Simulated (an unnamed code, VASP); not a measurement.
# AlCo in two plane-wave programs

One calculation is typed for both programs; each brings its own data sets. How far apart do they land? The structure shown is the end of the unnamed-code relaxation below.

Program: the unnamed code. Level of theory: plane waves, with VASP 6.6.1 beside it; LDA. Results are calculated unless marked as measured.

## 1. Starting point

The structure is tetragonal, space group P4/mmm (No. 123). Conventional cell: a = 2.818 Å, b = 2.818 Å, c = 2.710 Å, α = 90.00°, β = 90.00°, γ = 90.00°. Al has 8 Co at 2.41 Å nearest. Nearest to Co lie 8 Al at 2.41 Å. Farther neighbours are not listed.

## 2. The unnamed code: relaxation, LDA

The unnamed code runs on its PAW soft_1 files.

This run makes the geometry at which the two programs are then compared.

Contents of input.yaml:

```yaml
crystal:
  lattice:
    - [2.8098034, 0.0, 0.0]
    - [0.0, 2.8098034, 0.0]
    - [0.0, 0.0, 2.709534185]
  atoms:
    - { symbol: Al, position: [0.0, 0.0, 0.0] }
    - { symbol: Co, position: [0.5, 0.5, 0.5] }
kpoints:
  mp_grid: { grid: [16, 16, 16] }
hamiltonian:
  xc: lda
  pseudopotentials: { kind: paw, paw: { folder: soft_1 }, xc_functional: pbe }
scf:
  occupations: { method: methfessel_paxton, width: 0.2 }
output:
  forces: true
  stress: true
  eigenvalues: true
relax:
  adjacent_minimum: "off"
  f_tol: 0.001
  max_steps: 60
  cell: { stress_tol: 0.01, fix: [c, angles] }
```

Launch:

```console
$ dft run input.yaml --threads 4 --pin off --max-ram 10240MiB --backend cpu --events-out ev --progress --plain --runs-dir out
```

Numbers of over 12 decimals in the logs are rounded to 6 here.

The log of the run:

```text
Engine: dft, aarch64-unknown-linux-gnu
Pseudopotentials: kind: paw
Pseudopotential: Al, paw, valence charge 3, recommended cutoff 420 eV (normal), soft_1/Al.paw
Pseudopotential: Co, paw, valence charge 17, recommended cutoff 420 eV (normal), soft_1/Co.paw
Functional definition: SPW92
  exchange = slater_x
  correlation = pw_c
Crystal: 2 atoms, lattice volume = 21.392 Å³
Basis set: ecut = 420 eV, 421 PW (Γ)
Bands: 14, of which v1, the nominal top of the filled ones, is band 10 counted from 1 (9 counted from 0)
Symmetry: 16 space group operations
Space group: P4/mmm (ITA 123), of the structure as read, at distance tolerance 2.8e-5 Å
k-points: 405 of 4096
Non-local potential: Al, projectors of the file, l = 0: 2, l = 1: 2, l = 2: 1
Non-local potential: Co, projectors of the file, l = 0: 3, l = 1: 2, l = 2: 3, l = 3: 1
PAW form: soft (Blöchl's): semilocal exchange-correlation on the pseudo side does not see the compensation charge
PAW frozen core: Al, regenerated for the run's functional, and the local potential with it (the file was generated under x = pbe(κ = 0.804, μ = 0.219515), c = pbe(β = 0.066725))
PAW frozen core: Co, regenerated for the run's functional, and the local potential with it (the file was generated under x = pbe(κ = 0.804, μ = 0.219515), c = pbe(β = 0.066725))
PAW one-centre angular grid: Al, 110 points (default); XC on 64 Gauss nodes
PAW one-centre angular grid: Co, 590 points (default); XC on 64 Gauss nodes
Initial density: superposition of atomic densities (chi_scale 0.1, normalization cell, long waves kept (reshape's long-wave potential 0.00 eV rms))
Initial wavefunctions: pseudopotential atomic-orbital guess
Functional: x = slater, c = lda
SCF iter   1: F=—  HF=-5577.225698 eV  |F-HF|=—  |Δ(HF+E_count)|=         —  Δρ=6.73e-2  dr2=8.55e-1  ethr=3.10e-3  ⟨swp⟩=4.1  Hψ=25907  notcnv=0
preconditioner: auto → none  [metal: Δε(μ)=0.011 eV  Ē_g=9.057 eV  σ=0.200 eV  W_gap=0.05  n_scr=6 (ndim 8)  ℏωp=27.8 eV  f_vac=0.000  D(μ)=0.92/eV (n_scr^D=6)  sad-step TF]
SCF iter   2: F=—  HF=-5577.185771 eV  |F-HF|=—  |Δ(HF+E_count)|=   3.99e-2  S|Δr|=    0.00e0  Δρ=7.65e-2  dr2=1.10e0  ethr=3.10e-3  ⟨swp⟩=1.0  Hψ=8925  notcnv=0
SCF iter   3: F=—  HF=-5576.990802 eV  |F-HF|=—  |Δ(HF+E_count)|=   1.95e-1  S|Δr|=    0.00e0  Δρ=1.49e-2  dr2=3.86e-2  ethr=3.10e-3  ⟨swp⟩=2.2  Hψ=7961  notcnv=0
SCF iter   4: F=—  HF=-5576.982829 eV  |F-HF|=—  |Δ(HF+E_count)|=   7.97e-3  S|Δr|=    0.00e0  Δρ=5.86e-4  dr2=3.59e-5  ethr=1.93e-4  ⟨swp⟩=1.1  Hψ=8683  notcnv=0  defer=11
SCF iter   5: F=—  HF=-5576.982847 eV  |F-HF|=—  |Δ(HF+E_count)|=   1.82e-5  S|Δr|=    0.00e0  Δρ=2.06e-4  dr2=7.03e-6  ethr=1.80e-7  ⟨swp⟩=2.0  Hψ=8180  notcnv=0  defer=11
SCF iter   6: F=-5576.982846 eV  HF=-5576.982846 eV  |F-HF|=1.11e-8  |Δ(HF+E_count)|=   1.38e-6  S|Δr|=    0.00e0  Δρ=1.41e-5  dr2=1.24e-8  ethr=5.00e-10  ⟨swp⟩=4.6  Hψ=29746  notcnv=0
SCF 1 converged in 6 iterations: F = -5576.982846 eV  dr2 = 1.24e-8
  greatest PAW one-centre occupation: 1.002 electrons in one spin orbital (limit 2), on the Co atom at site 1 (counted from 0), in its partial waves of l = 1
relax step   1: F+E_penalty+E_count = -5576.98284581 eV  Δ(F+E_penalty+E_count) = +0.000e0 eV  max|allowed force component| = 2.367e-29 eV/Å  Δτ_max = 0.0000 Å  P = +4.295 GPa  Ω = 21.392 Å³  fix = [c, alpha, beta, gamma]  reactions: c +9.987 GPa  (6 SCF iters, dr2 threshold 1.00e-7 eV, accepted)
[...]
relax step   2: F+E_penalty+E_count = -5576.98325077 eV  Δ(F+E_penalty+E_count) = -4.050e-4 eV  max|allowed force component| = 1.395e-29 eV/Å  Δτ_max = 0.0000 Å  P = +3.635 GPa  Ω = 21.457 Å³  energy of the carried Pulay correction = -2.883e-5 eV  fix = [c, alpha, beta, gamma]  reactions: c +9.530 GPa  (3 SCF iters, dr2 threshold 2.00e-7 eV, accepted)
[...]
relax step   3: F+E_penalty+E_count = -5576.98335179 eV  Δ(F+E_penalty+E_count) = -1.010e-4 eV  max|allowed force component| = 1.469e-29 eV/Å  Δτ_max = 0.0000 Å  P = +3.044 GPa  Ω = 21.516 Å³  energy of the carried Pulay correction = -5.488e-5 eV  fix = [c, alpha, beta, gamma]  reactions: c +9.121 GPa  (3 SCF iters, dr2 threshold 2.00e-7 eV, accepted)
[...]
relax step   4: F+E_penalty+E_count = -5576.98340733 eV  Δ(F+E_penalty+E_count) = -5.554e-5 eV  max|allowed force component| = 1.469e-29 eV/Å  Δτ_max = 0.0000 Å  P = +3.047 GPa  Ω = 21.516 Å³  fix = [c, alpha, beta, gamma]  reactions: c +9.121 GPa  stress off target by 9.64e-3 GPa on what of the cell is left free  SCF on the basis re-selected at this cell (its energy is not comparable with the rows above)  (5 SCF iters)
basis re-selected at this cell: Δ(F+E_penalty+E_count) = -5.554e-5 eV, ΔP = +0.002 GPa vs the last step (what re-selecting the basis moved, of the pressure what is left beyond the Pulay correction that the steps carried, after the strain that the cell walked since its last selection, with what the two solves' SCF thresholds leave and, on support functions, any second-order correction that the steps lacked; it is no m [...]
SCF converged after 5 iterations
Stability not checked: this state was not tested for a lower state beside it, because cold or Methfessel-Paxton smearing, or corrected tetrahedra, fill the levels in a way that the test cannot read (fill_not_monotonic; see scf.lower_state_search)
Free energy (F): -5576.983407 eV
Harris-Foulkes:  -5576.983407 eV  (|F-HF|=0.00e0)
Internal energy: -5576.982911 eV  (E = F + TS)
E sigma→0 (E₀):  -5576.983283 eV
Entropy (-TS):   -0.000496 eV (-0.248 meV/atom)
Fermi energy:    15.408394 eV
Step filling:    the computed levels leave a gap of 0.0013 eV = 0.0 smearing widths at the electron count; against every level under it full and every level over it empty, smearing changes F+E_penalty+E_count by +0.250 meV and its σ→0 estimate by +0.374 meV
--- Per-component energies (eV) ---
  E_band       = -264.323800
  E_kinetic    = 325.370361
  E_local      = -3408.969398  (includes V_loc(G=0)·N_el)
  E_nonlocal   = 453.984709
  E_hartree    = 1543.656298
  E_xc         = -132.727796
  E_vxc        = -152.626220  (∫ρ·V_xc dr)
  E_paw        = -1959.091791  (= ΣΔE_a)
  E_vpaw       = -569.395823  (= ΣTr[D̂ρ^β])
  E_aug_tail   = -0.000012  (compensation charges beyond the density's cutoff)
  E_ewald      = -2399.679249
  E_core_change = 0.473968  (= ΣΔE_core)
  E_smearing   = -0.000496  (= −TS)
  E_closure    = -0.000000  (closes the sum)
  Σ components = -5576.983407   (vs F -5576.983407, Δ=0.00e0)
--- Forces (eV/Å), atoms counted from 1 ---
  atom   1  Al     0.00000000    -0.00000000     0.00000000
  atom   2  Co    -0.00000000     0.00000000    -0.00000000
  max |Σ_I F_I| component: 2.74e-29 eV/Å
--- Stress (GPa, compression-positive) ---
        0.009642      -0.000000      -0.000000
       -0.000000       0.009642      -0.000000
       -0.000000      -0.000000       9.120719
  P = ⅓ Tr σ = 3.0467 GPa (30.467 kbar)
--- Band table (eV; the first three rows and the last of 405) ---
  k-point 0: bands = [... 6 lower, 12.1255, 14.4264, 14.6078, 14.6078, 21.2371, 21.2371, 22.7609, 24.3770]
  k-point 1: bands = [... 6 lower, 12.1309, 14.4325, 14.5538, 14.5538, 21.3547, 21.3547, 21.7881, 24.3653]
  k-point 2: bands = [... 6 lower, 12.1502, 14.4070, 14.4070, 14.4499, 20.2682, 21.6936, 21.6936, 24.3306]
  k-point 404: bands = [... 6 lower, 11.1689, 15.1081, 15.2731, 17.7749, 17.7749, 17.9408, 20.1432, 20.9321]
--- Relaxed structure (3 steps of the walk, 3 accepted, 1 SCFs on fresh bases) ---
  F+E_penalty+E_count = -5576.98340733 eV   max|allowed force component| = 1.469e-29 eV/Å   (the final SCF, on the basis selected at the relaxed cell)
  cell:  # Å, volume = 21.5159 Å³
    - [2.817945, 0, 0.0]
    - [0, 2.817945, 0.0]
    - [0.0, 0.0, 2.709534185]
  atoms:
    - { symbol: Al, position: [0, 0, 0.0] }
    - { symbol: Co, position: [0.500000, 0.500000, 0.5] }
```

The job ended after 5.8 s (4 threads of Arm Neoverse V2, shared host; peak memory 0.42 GiB).

## 3. VASP: single point, LDA, pair 1

The same cell, functional (in two slightly different forms), mesh and smearing now go to VASP, with its own data sets.

Lines of VASP's logs that name or quote its potential files are left out.

Contents of INCAR:

```
SYSTEM = AlCo
PREC = Accurate
ENCUT = 600
EDIFF = 1E-06
NELM = 120
ISMEAR = 1
SIGMA = 0.2
LREAL = .FALSE.
ALGO = Normal
GGA = CA
NBANDS = 12
LASPH = .TRUE.
LORBIT = 11
LWAVE = .FALSE.
LCHARG = .FALSE.
ISIF = 2
GGA_COMPAT = .FALSE.
KPAR = 2
```

Contents of POSCAR:

```
AlCo
1.0
    2.8179449259      0.0000000000      0.0000000000
    0.0000000000      2.8179449259      0.0000000000
    0.0000000000      0.0000000000      2.7095341850
Al Co
1 1
Direct
    0.0000000000      0.0000000000      0.0000000000
    0.5000000000      0.5000000000      0.5000000000
```

Contents of KPOINTS:

```
Automatic mesh
0
Gamma
16 16 16
0 0 0
```

PAW data sets: Al and Co (LDA family, release 64).

Launch:

```console
$ mpirun -np 2 vasp_std
```

The log of the run:

```text
[banner, memory and clock lines left out]
running    2 mpi-ranks, on    1 nodes
 distrk:  each k-point on    1 cores,    2 groups
 distr:  one band on    1 cores,    1 groups

 POSCAR found type information on POSCAR AlCo
 POSCAR found :  2 types and       2 ions
 LDA part: xc-table for (Slater(with rela. corr.)+CA(PZ))
 , standard interpolation
 POSCAR, INCAR and KPOINTS ok, starting setup
 FFT: planning ... GRIDC
 FFT: planning ... GRID_SOFT
 FFT: planning ... GRID
 WAVECAR not read
 entering main loop
       N       E                     dE             d eps       ncg     rms          rms(c)
DAV:   1     0.396132395853E+02    0.39613E+02   -0.59597E+03  9840   0.122E+03
DAV:   2    -0.135558673920E+02   -0.53169E+02   -0.49087E+02  9972   0.195E+02
DAV:   3    -0.153290843603E+02   -0.17732E+01   -0.17574E+01 11712   0.420E+01
DAV:   4    -0.153550877115E+02   -0.26003E-01   -0.25993E-01 10864   0.456E+00
DAV:   5    -0.153558754677E+02   -0.78776E-03   -0.78774E-03 11764   0.874E-01    0.129E+01
DAV:   6    -0.174864048022E+02   -0.21305E+01   -0.54587E+01 10876   0.105E+02    0.160E+01
DAV:   7    -0.137470081441E+02    0.37394E+01   -0.25640E+01 10928   0.670E+01    0.202E+00
DAV:   8    -0.137046717575E+02    0.42336E-01   -0.18505E-01 10604   0.355E+00    0.111E+00
DAV:   9    -0.136903549680E+02    0.14317E-01   -0.20297E-02 13468   0.182E+00    0.289E-01
DAV:  10    -0.136898721190E+02    0.48285E-03   -0.38178E-04 10968   0.162E-01    0.138E-01
DAV:  11    -0.136898562420E+02    0.15877E-04   -0.15647E-05 12320   0.328E-02    0.908E-03
DAV:  12    -0.136898552232E+02    0.10187E-05   -0.16211E-06  8444   0.126E-02    0.632E-03
DAV:  13    -0.136898551772E+02    0.46013E-07   -0.24086E-07  5692   0.476E-03
   1 F= -.13689855E+02 E0= -.13689696E+02  d E =-.477548E-03
```

OUTCAR, selected parts (step 3):

```text
ion  position               nearest neighbor table
   1  0.000  0.000  0.000-   2 2.41   2 2.41   2 2.41   2 2.41   2 2.41   2 2.41   2 2.41   2 2.41

  LATTYP: Found a simple tetragonal cell.
 ALAT       =     2.8179449259
 C/A-ratio  =     0.9615284387

 Subroutine GETGRP returns: Found 16 space group operations
 (whereof 16 operations were pure point group operations)

The static configuration has the point symmetry D_4h.

 Found    405 irreducible k-points:

   k-points           NKPTS =    405   k-points in BZ     NKDIM =    405   number of bands    NBANDS=     12

   dimension x,y,z NGX =    24 NGY =   24 NGZ =   24
   dimension x,y,z NGXF=    48 NGYF=   48 NGZF=   48

   ENCUT  =  600.0 eV  44.10 Ry    6.64 a.u.   5.63  5.63  5.41*2*pi/ulx,y,z

   NELECT =      12.0000    total number of electrons

 k-points in reciprocal lattice and weights: Automatic mesh
   0.00000000  0.00000000  0.00000000       0.000
   0.06250000  0.00000000  0.00000000       0.001
   0.12500000  0.00000000  0.00000000       0.001
   0.18750000  0.00000000  0.00000000       0.001
   0.25000000  0.00000000  0.00000000       0.001
   0.31250000  0.00000000  0.00000000       0.001
   0.37500000  0.00000000  0.00000000       0.001
   0.43750000  0.00000000  0.00000000       0.001
   0.50000000  0.00000000  0.00000000       0.000
[...]
0.50000000  0.43750000  0.50000000       0.001
   0.50000000  0.50000000  0.50000000       0.000

 average (electrostatic) potential at core
       1 -66.4234       2 -76.7908

 E-fermi :  11.2869

 k-point     1 :       0.0000    0.0000    0.0000
  band No.  band energies     occupation
    ...
      2       7.9432      2.00000
      3       8.0194      2.00000
      4      10.3021      2.00000
      5      10.4837      2.00000
      6      10.4837      2.00000
      7      17.1361      0.00000
      8      17.1361      0.00000
      9      18.6576      0.00000
     10      20.3004      0.00000
     11      20.5101      0.00000
    ...

 k-point     2 :       0.0625    0.0000    0.0000
  band No.  band energies     occupation
    ...
      2       7.9416      2.00000
      3       8.0341      2.00000
      4      10.2568      2.00000
      5      10.4470      2.00000
      6      10.4880      2.00000
      7      16.4398      0.00000
      8      17.2464      0.00000
      9      18.7588      0.00000
     10      20.4155      0.00000
     11      21.0590      0.00000
    ...

 k-point     3 :       0.1250    0.0000    0.0000
  band No.  band energies     occupation
    ...
      2       7.9092      2.00000
      3       8.0873      2.00000
      4      10.1325      2.00000
      5      10.3452      2.00000
      6      10.5001      2.00000
      7      15.1452     -0.00000
      8      17.5658      0.00000
      9      19.0542      0.00000
     10      20.3717      0.00000
     11      22.2835      0.00000
    ...

  Total        0.0504262      0.0504262      1.2755741      0.0000000      0.0000000      0.0000000
  in kB        3.7549758      3.7549758     94.9853513      0.0000000      0.0000000      0.0000000
  external PRESSURE =      34.1651010 kB  Pullay stress =       0.0000000 kB

  energy-cutoff  :      600.00
  volume of cell :       21.52
      direct lattice vectors                 reciprocal lattice vectors
     2.817944926  0.000000000  0.000000000     0.354868539  0.000000000  0.000000000
     0.000000000  2.817944926  0.000000000     0.000000000  0.354868539  0.000000000
     0.000000000  0.000000000  2.709534185     0.000000000  0.000000000  0.369067128

 POSITION                                       TOTAL-FORCE (eV/Angst)
 -----------------------------------------------------------------------------------
      0.00000      0.00000      0.00000         0.000000      0.000000      0.000000
      1.40897      1.40897      1.35477         0.000000      0.000000      0.000000
 -----------------------------------------------------------------------------------
    total drift:                                0.000000     -0.000000     -0.000000

  FREE ENERGIE OF THE ION-ELECTRON SYSTEM (eV)
  ---------------------------------------------------
  free  energy   TOTEN  =       -13.6898551772 eV

  energy  without entropy=      -13.6893776296  energy(sigma->0) =      -13.68969599

 total charge
# of ion       s       p       d       tot
------------------------------------------
    1        0.410   0.468   0.000   0.878
    2        0.467   0.565   7.590   8.622
--------------------------------------------------
tot          0.876   1.033   7.590   9.499

[... 3 further parts left out ...]
```

This run has no spin polarisation, so a moment on Co, if there is one, isn't seen.

## 4. Side by side

Known differences besides the potentials themselves: the two LDA forms differ slightly; the data sets hold 20 valence electrons in the unnamed code (on its PAW soft_1 files) and 12 in VASP; the cutoff is 420 eV in the unnamed code and 600 eV in VASP; VASP's log shows a relativistic correction to its local exchange, the unnamed code's none; the unnamed code's pressure holds a Pulay correction, VASP's none. Total energies have different zeros and are not compared.

The two programs side by side:

```
      quantity  unnamed  VASP  difference
pressure (GPa)    3.05  3.42       -0.37
```

## 5. The unnamed code: relaxation, LDA

This run makes the geometry at which the two programs are then compared. The cell compared in this pair holds 21.71 Å³, against 21.52 Å³ for the pair before.

The structure compared here is the end of the unnamed-code relaxation.

Edit input.yaml of step 2 so:

```diff
@@ -2,5 +2,5 @@
   lattice:
-    - [2.8098034, 0.0, 0.0]
-    - [0.0, 2.8098034, 0.0]
-    - [0.0, 0.0, 2.709534185]
+    - [2.7933342113, 0.0, 0.0]
+    - [0.0, 2.7933342113, 0.0]
+    - [0.0, 0.0, 2.7654008692]
   atoms:
```

Launch:

```console
$ dft run input.yaml --threads 4 --pin off --max-ram 10240MiB --backend cpu --events-out ev --progress --plain --runs-dir out
```

The log of the run:

```text
[...]
Crystal: 2 atoms, lattice volume = 21.578 Å³
Basis set: ecut = 420 eV, 437 PW (Γ)
Bands: 14, of which v1, the nominal top of the filled ones, is band 10 counted from 1 (9 counted from 0)
Symmetry: 16 space group operations
[...]
k-points: 405 of 4096
[...]
k-point 404: bands = [... 6 lower, 11.0437, 14.9975, 15.0503, 17.6424, 17.6424, 17.6953, 19.8885, 20.9321]
--- Relaxed structure (3 steps of the walk, 3 accepted, 1 SCFs on fresh bases) ---
[...]
cell:  # Å, volume = 21.7071 Å³
    - [2.801699, 0, 0.0]
    - [0, 2.801699, 0.0]
    - [0.0, 0.0, 2.7654008692]
  atoms:
    - { symbol: Al, position: [0, 0, 0.0] }
    - { symbol: Co, position: [0.5, 0.5, 0.5] }
[key lines of the parts left out:]
SCF converged after 5 iterations
Free energy (F): -5576.999344 eV
Fermi energy:    15.275722 eV
P = ⅓ Tr σ = 0.8884 GPa (8.884 kbar)
```

The job ended after 6 s (4 threads of Arm Neoverse V2, shared host; peak memory 0.42 GiB).

## 6. VASP: single point, LDA, pair 2

The same cell, functional (in two slightly different forms), mesh and smearing now go to VASP, with its own data sets.

INCAR is that of step 3.

Contents of POSCAR:

```
AlCo
1.0
    2.8016990744      0.0000000000      0.0000000000
    0.0000000000      2.8016990744      0.0000000000
    0.0000000000      0.0000000000      2.7654008692
Al Co
1 1
Direct
    0.0000000000      0.0000000000      0.0000000000
    0.5000000000      0.5000000000      0.5000000000
```

KPOINTS is that of step 3.

Launch:

```console
$ mpirun -np 2 vasp_std
```

The log of the run:

```text
[... set-up lines as in an earlier step ...]
 entering main loop
       N       E                     dE             d eps       ncg     rms          rms(c)
DAV:   1     0.400586347241E+02    0.40059E+02   -0.59772E+03  9808   0.122E+03
DAV:   2    -0.134885530349E+02   -0.53547E+02   -0.49276E+02  9968   0.195E+02
DAV:   3    -0.153443790335E+02   -0.18558E+01   -0.18368E+01 11648   0.429E+01
DAV:   4    -0.153713372291E+02   -0.26958E-01   -0.26948E-01 10908   0.459E+00
[...]
DAV:  11    -0.137062772781E+02    0.15710E-04   -0.14322E-05 12584   0.317E-02    0.896E-03
DAV:  12    -0.137062762446E+02    0.10336E-05   -0.13381E-06  7768   0.119E-02    0.651E-03
DAV:  13    -0.137062762047E+02    0.39845E-07   -0.22540E-07  5616   0.484E-03
   1 F= -.13706276E+02 E0= -.13706712E+02  d E =0.130808E-02
```

[end of part 1 of 2]

[Lines on the potential files, build, host, timing and source positions are cut from VASP's logs without a mark.]

[Logs are printed without paths, hosts, clocks, repeated set-up lines and the standing remarks that a program may print on its own settings, such as how far it seeks lower states.]

[Hosts, paths, dates, database ids (printed as entryN), source tags and the programs' standing remarks are cut or masked in the printed files.]

[VASP runs that did not converge can be left out without a line of their own.]
